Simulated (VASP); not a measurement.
# In: cell size against the level of theory, part 2 of 2

Aim: relax In at several levels and hold each cell against experiment. LASPH is on for some levels and off for others; the table marks which. The start is a cell from a database of measured crystal structures.

VASP 6.6.1, plane waves and PAW; the level of theory is named at each step.

Still holding for the runs below: This run has no spin polarisation. Its electron count is odd, so without a moment it is a metal by construction. The k-mesh is coarse for a metal.

So far, final volume (Å³): step 2 (relaxation, level PBE) 27.4; step 3 (relaxation, level LDA) 24.6.

### 4. Relaxation with r2SCAN

This step: r2SCAN; plane waves and PAW (In_d) (VASP 6.6.1).

r2SCAN adds the kinetic-energy density, costs more than a GGA and is run with LASPH.

File INCAR:

```
SYSTEM = In
PREC = Accurate
ENCUT = 520
EDIFF = 1E-06
NELM = 100
ISMEAR = -1
SIGMA = 0.05
LREAL = .FALSE.
ALGO = Normal
METAGGA = R2SCAN
LASPH = .TRUE.
NBANDS = 12
LORBIT = 11
LWAVE = .FALSE.
LCHARG = .FALSE.
KPAR = 2
IBRION = 2
NSW = 60
ISIF = 3
EDIFFG = -0.01
```

File POSCAR:

```
In
1.0
   -1.6254700000      1.6254700000      2.4737000000
    1.6254700000     -1.6254700000      2.4737000000
    1.6254700000      1.6254700000     -2.4737000000
In
1
Direct
    0.0000000000      0.0000000000      0.0000000000
```

File KPOINTS:

```
Automatic mesh
0
Gamma
10 10 10
0 0 0
```

PAW data sets: In_d (PBE family, release 64).

The run is started by

```bash
$ mpirun -np 2 vasp_std
```

Output:

```text
[banner, memory and clock lines left out]
running    2 mpi-ranks, on    1 nodes
[...]
[... a notice as in an earlier step ...]

 LDA part: xc-table for (None), standard interpolation
 POSCAR, INCAR and KPOINTS ok, starting setup
[...]
entering main loop
       N       E                     dE             d eps       ncg     rms          rms(c)
DAV:   1     0.593460932790E+02    0.59346E+02   -0.63851E+03  2476   0.140E+03
DAV:   2    -0.209961075665E+02   -0.80342E+02   -0.78416E+02  2540   0.303E+02
DAV:   3    -0.249777451057E+02   -0.39816E+01   -0.39705E+01  2932   0.670E+01
DAV:   4    -0.250715894782E+02   -0.93844E-01   -0.93807E-01  3168   0.103E+01
[...]
DAV:  12    -0.225806719399E+02    0.32724E-04   -0.83445E-05  3092   0.171E-01    0.360E-02
DAV:  13    -0.225806664842E+02    0.54557E-05   -0.25989E-05  3096   0.103E-01    0.580E-03
DAV:  14    -0.225806664527E+02    0.31484E-07   -0.21684E-06  2848   0.259E-02
   1 F= -.22580666E+02 E0= -.22579073E+02  d E =-.225807E+02
[... from here on, the cycles between the ionic steps are left out ...]
   2 F= -.22586162E+02 E0= -.22584984E+02  d E =-.549531E-02
   3 F= -.22590166E+02 E0= -.22589136E+02  d E =-.949927E-02
   4 F= -.22587999E+02 E0= -.22587328E+02  d E =-.733226E-02
   5 F= -.22590544E+02 E0= -.22589539E+02  d E =-.987800E-02
   6 F= -.22590624E+02 E0= -.22589659E+02  d E =-.995718E-02
   7 F= -.22591385E+02 E0= -.22590396E+02  d E =-.761829E-03
   8 F= -.22591434E+02 E0= -.22590446E+02  d E =-.810813E-03
[...]
reached required accuracy - stopping structural energy minimisation
```

Elapsed: 19 min, on 2 MPI ranks of AMD EPYC 7R43, shared host; peak memory 0.29 GiB; 37 min of CPU time.

From OUTCAR (step 4):

```text
  Total        0.0048089      0.0048089      0.0042199      0.0000000      0.0000000      0.0000000
  in kB        0.2931320      0.2931320      0.2572280      0.0000000      0.0000000      0.0000000
  external PRESSURE =       0.2811640 kB  Pullay stress =       0.0000000 kB

 POSITION                                       TOTAL-FORCE (eV/Angst)
 -----------------------------------------------------------------------------------
      0.00000      0.00000     -0.00000         0.000000      0.000000      0.000000
 -----------------------------------------------------------------------------------
    total drift:                               -0.000000      0.000000      0.000000

  FREE ENERGIE OF THE ION-ELECTRON SYSTEM (eV)
  ---------------------------------------------------
  free  energy   TOTEN  =       -22.5914344444 eV

  energy  without entropy=      -22.5894565699  energy(sigma->0) =      -22.59044551

[... 2 parts as in an earlier step ...]

[... 2 further parts left out ...]
[key lines of the parts left out:]
E-fermi :   7.4181
```

The PAW data sets were made with PBE, which is usual practice but a small mismatch for other functionals.

Step by step:

```
step  energy less that of the first step (eV)  largest force (eV/Å)  pressure (GPa)  volume (Å³)
   1                                   0.0000                0.0000            0.31        26.14
   2                                  -0.0055                0.0000           -0.05        26.33
   3                                  -0.0095                0.0000           -0.45        26.57
   4                                  -0.0073                0.0000           -1.11        26.99
   5                                  -0.0099                0.0000           -0.67        26.71
   6                                  -0.0100                0.0000           -0.60        26.67
   7                                  -0.0107                0.0000            0.13        26.20
   8                                  -0.0108                0.0000            0.03        26.28
```

```
     cell as run  before   after  change
           a (Å)   3.377   3.339  -1.1 %
           b (Å)   3.377   3.339  -1.1 %
           c (Å)   3.377   3.339  -1.1 %
           α (°)  122.45  120.07  -1.9 %
           β (°)  122.45  120.07  -1.9 %
           γ (°)   85.80   89.87  +4.7 %
volume (Å³/atom)   26.14   26.28  +0.5 %
```

The relaxed structure:

```cif
data_structure
_symmetry_space_group_name_H-M 'P 1'
_symmetry_Int_Tables_number 1
_cell_length_a 3.3386
_cell_length_b 3.3386
_cell_length_c 3.3386
_cell_angle_alpha 120.074
_cell_angle_beta 120.074
_cell_angle_gamma 89.872
_cell_volume 26.28
loop_
_atom_site_label
_atom_site_type_symbol
_atom_site_fract_x
_atom_site_fract_y
_atom_site_fract_z
_atom_site_occupancy
In1 In 0.00000 0.00000 0.00000 1
```

It ends at 26.28 Å³/atom, +0.5 % from the start, with 0.03 GPa left.

### 5. Relaxation with PBE + D3(BJ)

This step: PBE with D3(BJ); plane waves and PAW (In_d) (VASP 6.6.1).

A dispersion term adds the long-range attraction that semilocal functionals lack. D3 with Becke-Johnson damping keeps a finite attraction at short range.

INCAR: that of step 4 with these lines changed.

```diff
@@ -9,4 +9,4 @@
 ALGO = Normal
-METAGGA = R2SCAN
-LASPH = .TRUE.
+GGA = PE
+IVDW = 12
 NBANDS = 12
```

POSCAR is that of step 4.

KPOINTS is that of step 4.

The run is started by

```bash
$ mpirun -np 2 vasp_std
```

Output:

```text
[... set-up lines as in an earlier step ...]
 entering main loop
       N       E                     dE             d eps       ncg     rms          rms(c)
[... 10 cycles as in an earlier step ...]
   1 F= -.28967069E+01 E0= -.28950413E+01  d E =-.289671E+01
[... from here on, the cycles between the ionic steps are left out ...]
   2 F= -.29026523E+01 E0= -.29013795E+01  d E =-.594544E-02
   3 F= -.29072582E+01 E0= -.29062833E+01  d E =-.105514E-01
   4 F= -.29062810E+01 E0= -.29056603E+01  d E =-.957409E-02
   5 F= -.29080193E+01 E0= -.29070377E+01  d E =-.113124E-01
   6 F= -.29081162E+01 E0= -.29071088E+01  d E =-.114094E-01
   7 F= -.29080807E+01 E0= -.29071532E+01  d E =-.113738E-01
   8 F= -.29081601E+01 E0= -.29071650E+01  d E =-.114532E-01
   9 F= -.29081662E+01 E0= -.29072055E+01  d E =-.114593E-01
  10 F= -.29081712E+01 E0= -.29071911E+01  d E =-.114643E-01
  11 F= -.29084492E+01 E0= -.29074262E+01  d E =-.278025E-03
  12 F= -.29084832E+01 E0= -.29074690E+01  d E =-.312067E-03
[...]
reached required accuracy - stopping structural energy minimisation
```

Elapsed: 4.3 min, on 2 MPI ranks; peak memory 0.3 GiB.

OUTCAR, selected parts (step 5):

```text
 Edisp (eV)   -0.33904

 Edisp (eV)   -0.34012

  Total      -0.00507    -0.00507    -0.00963     0.00000    -0.00000     0.00000
  in kB      -0.31217    -0.31217    -0.59285     0.00000    -0.00000     0.00000
  external pressure =       -0.41 kB  Pullay stress =        0.00 kB

 POSITION                                       TOTAL-FORCE (eV/Angst)
 -----------------------------------------------------------------------------------
      0.00000      0.00000     -0.00000         0.000000     -0.000000      0.000000
 -----------------------------------------------------------------------------------
    total drift:                               -0.000000     -0.000000      0.000000

  FREE ENERGIE OF THE ION-ELECTRON SYSTEM (eV)
  ---------------------------------------------------
  free  energy   TOTEN  =        -2.9084832362 eV

  energy  without entropy=       -2.9064546691  energy(sigma->0) =       -2.90746895

[... 2 parts as in an earlier step ...]

[... 2 further parts left out ...]
[key lines of the parts left out:]
E-fermi :   7.5296
```

Dispersion corrections of this kind ignore metallic screening and tend to overbind metals.

The steps of the relaxation:

```
step  energy less that of the first step (eV)  largest force (eV/Å)  pressure (GPa)  volume (Å³)
   1                                   0.0000                0.0000           -0.18        26.14
   2                                  -0.0059                0.0000           -0.01        26.03
   3                                  -0.0106                0.0000            0.22        25.88
   4                                  -0.0096                0.0000            0.80        25.55
   5                                  -0.0113                0.0000            0.49        25.72
   6                                  -0.0114                0.0000            0.46        25.75
   7                                  -0.0114                0.0000            0.32        25.82
   8                                  -0.0115                0.0000            0.44        25.77
   9                                  -0.0115                0.0000            0.41        25.79
  10                                  -0.0115                0.0000            0.39        25.78
  11                                  -0.0117                0.0000           -0.16        26.10
  12                                  -0.0118                0.0000           -0.04        26.02
```

```
     cell as run  before   after  change
           a (Å)   3.377   3.327  -1.5 %
           b (Å)   3.377   3.327  -1.5 %
           c (Å)   3.377   3.327  -1.5 %
           α (°)  122.45  120.08  -1.9 %
           β (°)  122.45  120.08  -1.9 %
           γ (°)   85.80   89.86  +4.7 %
volume (Å³/atom)   26.14   26.02  -0.5 %
```

Final coordinates:

```xyz
1
Lattice="-1.6616 1.6616 2.3557 1.6616 -1.6616 2.3557 1.6616 1.6616 -2.3557" Properties=species:S:1:pos:R:3 pbc="T T T"
In    0.0000    0.0000    0.0000
```

It ends at 26.02 Å³/atom, -0.5 % from the start, with -0.04 GPa left.

### 6. The cells as a table

This step: relaxed cells at several levels; plane waves and PAW (VASP 6.6.1).

This step runs nothing: it gathers the runs above.

Cost is the wall time of each run times its ranks; LASPH differs between rows, which moves results and costs too. Results by level, by row:

```csv
level,volume (Å³/atom),change from the start (%),cost (core minutes),LASPH
PBE,27.36,4.7,3.77,off
LDA,24.64,-5.7,5.4,off
r2SCAN,26.28,0.5,37.3,on
PBE + D3(BJ),26.02,-0.5,8.57,off
```

### 7. Outcome

```yaml
volume_pbe: 27.36 Å³/atom
volume_lda: 24.64 Å³/atom
volume_r2scan: 26.28 Å³/atom
volume_pbe_d3_bj: 26.02 Å³/atom
```

In words: For In the levels give volumes between 24.64 Å³/atom (LDA) and 27.36 Å³/atom (PBE), a spread of 11.0 %, while the cost of the finished runs spans a factor of 9.9. Against the volume of the start, a cell from experiment, PBE + D3(BJ) comes nearest (-0.5 %) and LDA lies farthest (-5.7 %); thermal expansion is in that cell alone. Within 2 % of it: r2SCAN and PBE + D3(BJ). The costs hold the number of ionic steps as well as the price of the functional. Pairwise corrections of the D and TS kind ignore the screening in a metal, so they may overbind here. Within 0.02 Å all end in space group Fm-3m; the runs can't lower the symmetry of the start. The k-sampling is coarse for a metal, so the Fermi level, pressures and the shape of the cell carry errors. LASPH is on for some levels and off for others, so differences between them are not the functional's alone. Each is a single relaxation on the plane waves of the start cell, so larger changes of volume carry a basis-set error that was not tested here. Zero-point and thermal expansion are not included.

[Lines on the potential files, build, host, timing and source positions are cut from VASP's logs without a mark.]

[Logs are printed without paths, hosts, clocks, repeated set-up lines and the standing remarks that a program may print on its own settings, such as how far it seeks lower states.]

[Hosts, paths, dates, database ids (printed as entryN), source tags and the programs' standing remarks are cut or masked in the printed files.]

[A measured line is paired with the nearest computed mode of its activity, which favours agreement.]

[In band tables of VASP the shares of atoms and orbitals are scaled to a sum of 1 inside the atoms' spheres.]
